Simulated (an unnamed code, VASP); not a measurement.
## Cross-check of ZrSe2 between VASP and the unnamed code

Wanted: the spread between two codes on one cell, functional and k mesh. The cell is taken from a series of runs on this material, whose earlier steps may have relaxed, scaled, displaced or heated it; both programs get it as it stands.

Main program and level: unnamed code; plane waves, with VASP 6.6.1 beside it; PBEsol.

### Step 1. Starting point

It takes space group P-3m1 (No. 164, trigonal). The conventional cell has a = 3.730 Å, b = 3.730 Å, c = 6.135 Å, α = 90.00°, β = 90.00°, γ = 120.00°. Zr has 6 Se at 2.68 Å nearest. Nearest to Se lie 3 Zr at 2.68 Å. Farther neighbours and most contacts between anions are not listed.

### Step 2. The unnamed code: relaxation of cell and atoms, PBEsol

Unnamed-code runs on norm-conserving files, of PseudoDojo where its log says so.

The relaxed volume is the usual yardstick between codes: in a stiff, nearly cubic crystal its relative difference is about their pressure difference at one cell divided by the bulk modulus.

input.yaml

```yaml
crystal:
  lattice:
    - [3.7303759168, 0.0, 0.0]
    - [-1.8651879584, 3.2306003096, 0.0]
    - [0.0, 0.0, 6.134545313]
  atoms:
    - { symbol: Zr, position: [0.0, 0.0, 0.0] }
    - { symbol: Se, position: [0.3333333333, 0.6666666667, 0.2587432632] }
    - { symbol: Se, position: [0.6666666667, 0.3333333333, 0.7412567368] }
kpoints:
  mp_grid: { grid: [12, 12, 6] }
hamiltonian:
  xc: pbesol
  pseudopotentials: { kind: nc, accuracy: standard }
scf:
  occupations: { method: gaussian, width: 0.02 }
output:
  forces: true
  stress: true
  eigenvalues: true
relax:
  adjacent_minimum: "off"
  f_tol: 0.001
  max_steps: 60
  cell: { stress_tol: 0.01 }
```

On the command line:

```bash
dft run input.yaml --threads 8 --pin off --max-ram 14336MiB --backend cpu --events-out ev --progress --plain --runs-dir out
```

Numbers of over 12 decimals in the logs are rounded to 6 here.

Log:

```text
Engine: dft, x86_64-unknown-linux-gnu
Pseudopotentials: kind: nc
Pseudopotential: Zr, nc, valence charge 12, recommended cutoff 897.975746 eV (normal), Zr.nc.paw (PseudoDojo's, or run here from an input of PseudoDojo's; its table is named by hamiltonian.pseudopotentials.accuracy)
Pseudopotential: Se, nc, valence charge 16, recommended cutoff 1170.089609 eV (normal), Se.nc.paw (PseudoDojo's, or run here from an input of PseudoDojo's; its table is named by hamiltonian.pseudopotentials.accuracy)
Functional definition: PBEsol
  exchange = pbesol_x
  correlation = pbesol_c
Crystal: 3 atoms, lattice volume = 73.930 Å³
Basis set: ecut = 1170.089609 eV, 6707 PW (Γ), exchange–correlation on 90×90×144 points (8 copies of the dense FFT grid, shifted against one another)
Bands: 27, of which v1, the nominal top of the filled ones, is band 22 counted from 1 (21 counted from 0)
Symmetry: 12 space group operations
Space group: P-3m1 (ITA 164), of the structure as read, at distance tolerance 4.2e-5 Å
k-points: 100 of 864
Non-local potential: Zr, projectors of the file, l = 0: 2, l = 1: 2, l = 2: 2
Non-local potential: Se, projectors of the file, l = 0: 2, l = 1: 2, l = 2: 2
Initial density: superposition of atomic densities (chi_scale 0.1, normalization cell, long waves kept (reshape's long-wave potential 0.07 eV rms))
Initial wavefunctions: pseudopotential atomic-orbital guess
Functional: x = pbesol(κ = 0.804, μ = 0.123457), c = pbesol(β = 0.046)
SCF iter   1: F=—  HF=-7976.021815 eV  |F-HF|=—  |Δ(HF+E_count)|=         —  Δρ=1.01e-1  dr2=2.92e1  ethr=3.10e-3  ⟨swp⟩=7.3  Hψ=12654  notcnv=0
preconditioner: auto → LDOS  [metal: Δε(μ)=0.012 eV  Ē_g=7.010 eV  σ=0.020 eV  W_gap=0.31  n_scr=22 (ndim 8)  ℏωp=17.3 eV  f_vac=0.018  D(μ)=2.19/eV (n_scr^D=22)  β→1.0]
SCF iter   2: F=—  HF=-7972.154858 eV  |F-HF|=—  |Δ(HF+E_count)|=    3.87e0  Δρ=3.01e-2  dr2=7.57e-1  ethr=3.10e-3  ⟨swp⟩=5.8  Hψ=7675  notcnv=0  defer=82
preconditioner: auto → Resta (q_TF=auto, 2.502 Å⁻¹)  ε∞=5.4  [insulator: Δε(μ)=0.314 eV  Ē_g=8.274 eV  σ=0.020 eV  W_gap=1.00  n_scr=22 (ndim 8)  ℏωp=17.3 eV  f_vac=0.046  D(μ)=0.00/eV (n_scr^D=0)  ε∞_Penn≈5.4  β→0.5]
SCF iter   3: F=—  HF=-7971.959844 eV  |F-HF|=—  |Δ(HF+E_count)|=   1.95e-1  Δρ=1.02e-2  dr2=8.78e-2  ethr=1.72e-3  ⟨swp⟩=2.8  Hψ=4696  notcnv=0  defer=100
SCF iter   4: F=—  HF=-7971.943654 eV  |F-HF|=—  |Δ(HF+E_count)|=   1.62e-2  Δρ=2.05e-3  dr2=3.09e-3  ethr=2.00e-4  ⟨swp⟩=3.1  Hψ=4001  notcnv=0  defer=99
SCF iter   5: F=—  HF=-7971.943749 eV  |F-HF|=—  |Δ(HF+E_count)|=   9.46e-5  Δρ=6.04e-4  dr2=3.97e-4  ethr=7.02e-6  ⟨swp⟩=2.4  Hψ=4695  notcnv=0  defer=99
SCF iter   6: F=—  HF=-7971.943716 eV  |F-HF|=—  |Δ(HF+E_count)|=   3.28e-5  Δρ=1.24e-4  dr2=1.34e-5  ethr=9.02e-7  ⟨swp⟩=2.9  Hψ=4709  notcnv=0  defer=99
SCF iter   7: F=—  HF=-7971.943663 eV  |F-HF|=—  |Δ(HF+E_count)|=   5.29e-5  Δρ=2.79e-5  dr2=8.26e-7  ethr=3.04e-8  ⟨swp⟩=2.0  Hψ=3428  notcnv=0  defer=99
SCF iter   8: F=-7971.943664 eV  HF=-7971.943664 eV  |F-HF|=7.18e-8  |Δ(HF+E_count)|=   9.48e-7  Δρ=7.45e-6  dr2=6.71e-8  ethr=2.27e-10  ⟨swp⟩=15.1  Hψ=15397  notcnv=0
SCF 1 converged in 8 iterations: F = -7971.943664 eV  dr2 = 6.71e-8
relax step   1: F+E_penalty+E_count = -7971.94366405 eV  Δ(F+E_penalty+E_count) = +0.000e0 eV  max|allowed force component| = 4.979e-4 eV/Å  Δτ_max = 0.0000 Å  P = -0.007 GPa  Ω = 73.930 Å³  (8 SCF iters, dr2 threshold 1.00e-7 eV, accepted)
[...]
relax step   2: F+E_penalty+E_count = -7971.94366619 eV  Δ(F+E_penalty+E_count) = -2.139e-6 eV  max|allowed force component| = 7.975e-4 eV/Å  Δτ_max = 0.0003 Å  P = +0.004 GPa  Ω = 73.907 Å³  energy of the carried Pulay correction = +1.273e-6 eV  (6 SCF iters, dr2 threshold 5.09e-10 eV, accepted)
[...]
relax step   3: F+E_penalty+E_count = -7971.94366465 eV  Δ(F+E_penalty+E_count) = +1.539e-6 eV  max|allowed force component| = 7.983e-4 eV/Å  Δτ_max = 0.0000 Å  P = +0.004 GPa  Ω = 73.907 Å³  stress off target by 4.42e-3 GPa  SCF on the basis re-selected at this cell (its energy is not comparable with the rows above)  (7 SCF iters)
basis re-selected at this cell: Δ(F+E_penalty+E_count) = +1.539e-6 eV, ΔP = -0.000 GPa vs the last step (what re-selecting the basis moved, of the pressure what is left beyond the Pulay correction that the steps carried, after the strain that the cell walked since its last selection, with what the two solves' SCF thresholds leave and, on support functions, any second-order correction that the steps lacked; it is no m [...]
SCF converged after 7 iterations
Free energy (F): -7971.943665 eV
Harris-Foulkes:  -7971.943665 eV  (|F-HF|=1.82e-12)
Internal energy: -7971.943664 eV  (E = F + TS)
E sigma→0 (E₀):  -7971.943664 eV
Entropy (-TS):   -0.000000 eV (-0.000 meV/atom)
Fermi energy:    9.766852 eV
--- Per-component energies (eV) ---
  E_band       = -859.380349
  E_kinetic    = 4653.350738
  E_local      = -6138.410630  (includes V_loc(G=0)·N_el)
  E_nonlocal   = -2713.458518
  E_hartree    = 2243.286984
  E_xc         = -1575.987990
  E_vxc        = -1147.435884  (∫ρ·V_xc dr)
  E_ewald      = -4440.724248
  E_smearing   = -0.000000  (= −TS)
  E_closure    = -0.000000  (closes the sum)
  Σ components = -7971.943665   (vs F -7971.943665, Δ=0.00e0)
--- Forces (eV/Å), atoms counted from 1 ---
  atom   1  Zr     0.00000000    -0.00000000     0.00000000
  atom   2  Se     0.00000000     0.00000000     0.00079833
  atom   3  Se     0.00000000    -0.00000000    -0.00079833
  max |Σ_I F_I| component: 3.70e-17 eV/Å
--- Stress (GPa, compression-positive) ---
        0.004417      -0.000000      -0.000000
        0.000000       0.004417      -0.000000
       -0.000000      -0.000000       0.002340
  P = ⅓ Tr σ = 0.0037 GPa (0.037 kbar)
--- Band table (eV; the first three rows and the last of 100) ---
  k-point 0: bands = [... 18 lower, 7.0394, 9.7064, 9.7218, 9.7218, 10.7360, 10.7360, 11.0393, 13.9162, ... 1 higher]
  k-point 1: bands = [... 18 lower, 7.0542, 9.0631, 9.6660, 9.6660, 10.7278, 10.7278, 11.3034, 14.0317, ... 1 higher]
  k-point 2: bands = [... 18 lower, 7.0850, 7.9845, 9.5582, 9.5582, 10.7108, 10.7108, 11.5124, 14.2725, ... 1 higher]
  k-point 99: bands = [... 18 lower, 6.2481, 7.0852, 7.5751, 7.5751, 11.5708, 11.7822, 11.7822, 14.7357, ... 1 higher]
--- Relaxed structure (2 steps of the walk, 2 accepted, 1 SCFs on fresh bases) ---
  F+E_penalty+E_count = -7971.94366465 eV   max|allowed force component| = 7.983e-4 eV/Å   (the final SCF, on the basis selected at the relaxed cell)
  cell:  # Å, volume = 73.9073 Å³
    - [3.730332, 0, 0]
    - [-1.865166, 3.230563, 0]
    - [1.317977524382749e-19, 0, 6.132836]
  atoms:
    - { symbol: Zr, position: [0, 0, 0] }
    - { symbol: Se, position: [0.333333, 0.666667, 0.258792] }
    - { symbol: Se, position: [0.666667, 0.333333, 0.741208] }
```

Elapsed: 27 s, on 8 threads of AMD EPYC 7R43 (Zen 3), shared host; peak memory 1.1 GiB.

Reading the cycles: dr2 is the Hartree energy of the density residual (eV), the measure of convergence; HF is the Harris–Foulkes estimate of the energy, which meets the free energy F at convergence.

### Step 3. VASP: relaxation of cell and atoms, PBEsol

The same cell, functional, mesh and smearing now go to VASP, with its own data sets.

Lines of VASP's logs that name or quote its potential files are left out.

INCAR

```
SYSTEM = ZrSe2
PREC = Accurate
ENCUT = 500
EDIFF = 1E-07
NELM = 120
ISMEAR = 0
SIGMA = 0.02
LREAL = .FALSE.
ALGO = Normal
GGA = PS
NBANDS = 18
LASPH = .TRUE.
LORBIT = 11
LWAVE = .FALSE.
LCHARG = .FALSE.
ISIF = 3
IBRION = 2
NSW = 80
EDIFFG = -0.005
GGA_COMPAT = .FALSE.
NELMIN = 4
KPAR = 2
```

POSCAR

```
ZrSe2
1.0
    3.7303760000      0.0000000000      0.0000000000
   -1.8651880000      3.2306000000      0.0000000000
    0.0000000000      0.0000000000      6.1345450000
Zr Se
1 2
Direct
    0.0000000000      0.0000000000      0.0000000000
    0.3333334365      0.6666668730      0.2587432320
    0.6666667183      0.3333334365      0.7412567680
```

KPOINTS

```
Automatic mesh
0
Gamma
12 12 6
0 0 0
```

The projector-augmented-wave data sets are Zr_sv and Se (PBE family, release 64).

On the command line:

```bash
mpirun -np 2 vasp_std
```

Log:

```text
[banner, memory and clock lines left out]
running    2 mpi-ranks, on    1 nodes
 distrk:  each k-point on    1 cores,    2 groups
 distr:  one band on    1 cores,    1 groups

 POSCAR found type information on POSCAR ZrSe
 POSCAR found :  2 types and       3 ions
|                                                                             |
|               ----> ADVICE to this user running VASP <----                  |
|                                                                             |
|     You enforced a specific xc type in the INCAR file but a different       |
|     [... a line on the potential file left out ...]
|     I HOPE YOU KNOW WHAT YOU ARE DOING!                                     |
|                                                                             |

 LDA part: xc-table for (Slater+PW92), standard interpolation
 POSCAR, INCAR and KPOINTS ok, starting setup
 FFT: planning ... GRIDC
 FFT: planning ... GRID_SOFT
 FFT: planning ... GRID
 WAVECAR not read
 entering main loop
       N       E                     dE             d eps       ncg     rms          rms(c)
DAV:   1     0.161639765943E+03    0.16164E+03   -0.11551E+04  3600   0.118E+03
DAV:   2    -0.126837655785E+02   -0.17432E+03   -0.17082E+03  4646   0.276E+02
DAV:   3    -0.221090020708E+02   -0.94252E+01   -0.93849E+01  5864   0.576E+01
DAV:   4    -0.223346798842E+02   -0.22568E+00   -0.22534E+00  5064   0.760E+00
DAV:   5    -0.223388362536E+02   -0.41564E-02   -0.41549E-02  5368   0.884E-01    0.141E+01
DAV:   6    -0.209050402963E+02    0.14338E+01   -0.51359E+00  4116   0.124E+01    0.577E+00
DAV:   7    -0.208236184166E+02    0.81422E-01   -0.45319E-01  4274   0.372E+00    0.273E+00
DAV:   8    -0.208157231032E+02    0.78953E-02   -0.91961E-02  4798   0.177E+00    0.487E-01
DAV:   9    -0.208155371460E+02    0.18596E-03   -0.10368E-02  4160   0.748E-01    0.232E-01
DAV:  10    -0.208156707356E+02   -0.13359E-03   -0.89483E-04  5394   0.229E-01    0.105E-01
DAV:  11    -0.208156406175E+02    0.30118E-04   -0.37332E-05  4428   0.435E-02    0.234E-02
DAV:  12    -0.208156443688E+02   -0.37513E-05   -0.14310E-05  4392   0.247E-02    0.694E-03
DAV:  13    -0.208156445024E+02   -0.13362E-06   -0.63244E-07  4758   0.511E-03    0.298E-03
DAV:  14    -0.208156445620E+02   -0.59569E-07   -0.38709E-07  4092   0.370E-03
   1 F= -.20815645E+02 E0= -.20815644E+02  d E =-.208156E+02
 curvature:   0.00 expect dE= 0.000E+00 dE for cont linesearch  0.000E+00
 trial: gam= 0.00000 g(F)=  0.566E-04 g(S)=  0.200E-03 ort = 0.000E+00 (trialstep = 0.100E+01)
 search vector abs. value=  0.257E-03
 bond charge predicted
       N       E                     dE             d eps       ncg     rms          rms(c)
DAV:   1    -0.208168308666E+02   -0.11864E-02   -0.39308E-02  4096   0.164E+00    0.342E-01
DAV:   2    -0.208158378246E+02    0.99304E-03   -0.31357E-03  4036   0.483E-01    0.111E-01
DAV:   3    -0.208156000860E+02    0.23774E-03   -0.90970E-04  5020   0.173E-01    0.287E-02
DAV:   4    -0.208156076475E+02   -0.75615E-05   -0.82459E-05  6086   0.515E-02    0.283E-02
DAV:   5    -0.208156174898E+02   -0.98423E-05   -0.11598E-05  6574   0.187E-02    0.116E-02
DAV:   6    -0.208156196208E+02   -0.21310E-05   -0.13175E-05  6224   0.188E-02    0.223E-03
DAV:   7    -0.208156196106E+02    0.10194E-07   -0.36147E-07  4064   0.446E-03
   2 F= -.20815620E+02 E0= -.20815619E+02  d E =0.249514E-04
 trial-energy change:    0.000025  1 .order    0.000022   -0.000257    0.000301
 step:   0.4529(harm=  0.4602)  dis= 0.00053  next Energy=   -20.815702 (dE=-0.579E-04)
 bond charge predicted
       N       E                     dE             d eps       ncg     rms          rms(c)
DAV:   1    -0.208160629533E+02   -0.44333E-03   -0.11782E-02  4072   0.896E-01    0.187E-01
DAV:   2    -0.208157615675E+02    0.30139E-03   -0.92626E-04  4022   0.263E-01    0.606E-02
DAV:   3    -0.208156899145E+02    0.71653E-04   -0.27656E-04  5020   0.956E-02    0.161E-02
DAV:   4    -0.208156941621E+02   -0.42477E-05   -0.23760E-05  6080   0.275E-02    0.155E-02
DAV:   5    -0.208156994107E+02   -0.52485E-05   -0.36388E-06  6562   0.103E-02    0.616E-03
DAV:   6    -0.208157019863E+02   -0.25756E-05   -0.37890E-06  6222   0.101E-02    0.123E-03
DAV:   7    -0.208157020305E+02   -0.44223E-07   -0.99058E-08  3148   0.240E-03
   3 F= -.20815702E+02 E0= -.20815702E+02  d E =-.574685E-04
 curvature:  -0.23 expect dE=-0.954E-06 dE for cont linesearch -0.572E-08
 trial: gam= 0.00631 g(F)=  0.643E-06 g(S)=  0.351E-05 ort = 0.253E-05 (trialstep = 0.891E+00)
 search vector abs. value=  0.419E-05
 reached required accuracy - stopping structural energy minimisation
```

Hardware: 2 MPI ranks of Intel Xeon Platinum 8259CL at 2.50GHz (Skylake/Cascade Lake), shared host.

Parts of OUTCAR (step 3):

```text
ion  position               nearest neighbor table
   1  0.000  0.000  0.000-   3 2.68   2 2.68   2 2.68   3 2.68   3 2.68   2 2.68
   2  0.333  0.667  0.259-   1 2.68   1 2.68   1 2.68
   3  0.667  0.333  0.741-   1 2.68   1 2.68   1 2.68

  LATTYP: Found a hexagonal cell.
 ALAT       =     3.7303760000
 C/A-ratio  =     1.6444843630

 Subroutine GETGRP returns: Found 12 space group operations
 (whereof 12 operations were pure point group operations)

The static configuration has the point symmetry D_3d.

 Found    100 irreducible k-points:

   k-points           NKPTS =    100   k-points in BZ     NKDIM =    100   number of bands    NBANDS=     18

   dimension x,y,z NGX =    28 NGY =   28 NGZ =   48
   dimension x,y,z NGXF=    56 NGYF=   56 NGZF=   96

   ENCUT  =  500.0 eV  36.75 Ry    6.06 a.u.   6.80  6.80 11.18*2*pi/ulx,y,z

   NELECT =      24.0000    total number of electrons

 k-points in reciprocal lattice and weights: Automatic mesh
   0.00000000  0.00000000  0.00000000       0.001
   0.08333333  0.00000000  0.00000000       0.007
   0.16666667  0.00000000  0.00000000       0.007
   0.25000000  0.00000000  0.00000000       0.007
   0.33333333  0.00000000  0.00000000       0.007
   0.41666667  0.00000000  0.00000000       0.007
   0.50000000  0.00000000  0.00000000       0.003
   0.08333333  0.08333333  0.00000000       0.007
   0.16666667  0.08333333  0.00000000       0.014
[...]
0.33333333  0.25000000  0.50000000       0.014
   0.33333333  0.33333333  0.50000000       0.002

 average (electrostatic) potential at core
       1 -79.4484       2 -52.9476       3 -52.9476

 E-fermi :   4.6807

 k-point     1 :       0.0000    0.0000    0.0000
  band No.  band energies     occupation
    ...
      8       1.9614      2.00000
      9       1.9614      2.00000
     10       4.6134      2.00000
     11       4.6369      1.99807
     12       4.6369      1.99807
     13       5.6507      0.00000
     14       5.6507      0.00000
     15       5.9497      0.00000
     16       8.8283      0.00000
     17       8.8283      0.00000
    ...

 k-point     2 :       0.0833    0.0000    0.0000
  band No.  band energies     occupation
    ...
      8       1.8396      2.00000
      9       1.9984      2.00000
     10       3.9822      2.00000
     11       4.3391      2.00000
     12       4.5957      2.00000
     13       5.7032      0.00000
     14       5.9501      0.00000
     15       6.1019      0.00000
     16       8.5430      0.00000
     17       8.8184      0.00000
    ...

 k-point     3 :       0.1667    0.0000    0.0000
  band No.  band energies     occupation
    ...
      8       1.5848      2.00000
      9       2.0885      2.00000
     10       2.8444      2.00000
     11       3.8727      2.00000
     12       4.3694      2.00000
     13       5.5458      0.00000
     14       6.4010      0.00000
     15       6.4270      0.00000
     16       8.5329      0.00000
     17       8.8730      0.00000
    ...

  Total       -0.0085137     -0.0085137      0.0085450      0.0000000      0.0000000      0.0000000
  in kB       -0.1842526     -0.1842526      0.1849299      0.0000000      0.0000000      0.0000000
  external PRESSURE =      -0.0611918 kB  Pullay stress =       0.0000000 kB

  energy-cutoff  :      500.00
  volume of cell :       74.03
      direct lattice vectors                 reciprocal lattice vectors
     3.731837017  0.000000000  0.000000000     0.267964543  0.154709419  0.000000000
    -1.865918509  3.231865277  0.000000000     0.000000000  0.309418838  0.000000000
     0.000000000  0.000000000  6.138193303     0.000000000  0.000000000  0.162914387

 POSITION                                       TOTAL-FORCE (eV/Angst)
 -----------------------------------------------------------------------------------
      0.00000      0.00000      0.00000         0.000000      0.000000      0.000000
      0.00000      2.15458      1.58875        -0.000000     -0.000000      0.002581
      1.86592      1.07729      4.54945         0.000000      0.000000     -0.002581
 -----------------------------------------------------------------------------------
    total drift:                               -0.000000     -0.000353      0.000000

  FREE ENERGIE OF THE ION-ELECTRON SYSTEM (eV)
  ---------------------------------------------------
  free  energy   TOTEN  =       -20.8157020305 eV

  energy  without entropy=      -20.8157015961  energy(sigma->0) =      -20.81570181

 reached required accuracy - stopping structural energy minimisation

 total charge
# of ion       s       p       d       tot
------------------------------------------
    1        2.173   6.008   1.496   9.677
    2        1.465   2.387   0.031   3.883
    3        1.465   2.387   0.031   3.883
--------------------------------------------------
tot          5.103  10.783   1.557  17.443

[... 3 further parts left out ...]
```

The run keeps the 12 symmetry operations of its start, so it cannot find a distortion of lower symmetry.

### Step 4. Differences

Known differences besides the potentials themselves: the data sets hold 44 valence electrons in the unnamed code (on norm-conserving files, of PseudoDojo where its log says so) and 24 in VASP; the cutoff is 1170.09 eV in the unnamed code and 500 eV in VASP; the unnamed code adds a Pulay correction to the stress that steers its cell, VASP none. Total energies have different zeros and are not compared.

Compared:

```csv
quantity,unnamed code,VASP,difference
volume (Å³),73.91,74.03,-0.17 %
"edge a after relaxation, in the typed setting (Å)",3.730,3.732,-0.04 %
"edge c after relaxation, in the typed setting (Å)",6.133,6.138,-0.09 %
```

### Step 5. What came out

```yaml
difference_in_volume_relaxation_of_cell_and_atoms_pbesol: -0.17 %
```

In words: The difference in volume is -0.17 % (relaxation of cell and atoms, PBEsol), within the 1.2 % picked in this series as the mark of a large difference, as far as the stopping tolerances let one tell. The data sets hold unlike numbers of valence electrons (44 in the unnamed code and 24 in VASP), so part of the differences may come from the potentials. How closely two codes agree says nothing of how well the functional describes the real material.

[Lines on the potential files, build, host, timing and source positions are cut from VASP's logs without a mark.]

[Logs are printed without paths, hosts, clocks, repeated set-up lines and the standing remarks that a program may print on its own settings, such as how far it seeks lower states.]

[Hosts, paths, dates, database ids (printed as entryN), source tags and the programs' standing remarks are cut or masked in the printed files.]

[VASP runs that did not converge can be left out without a line of their own.]
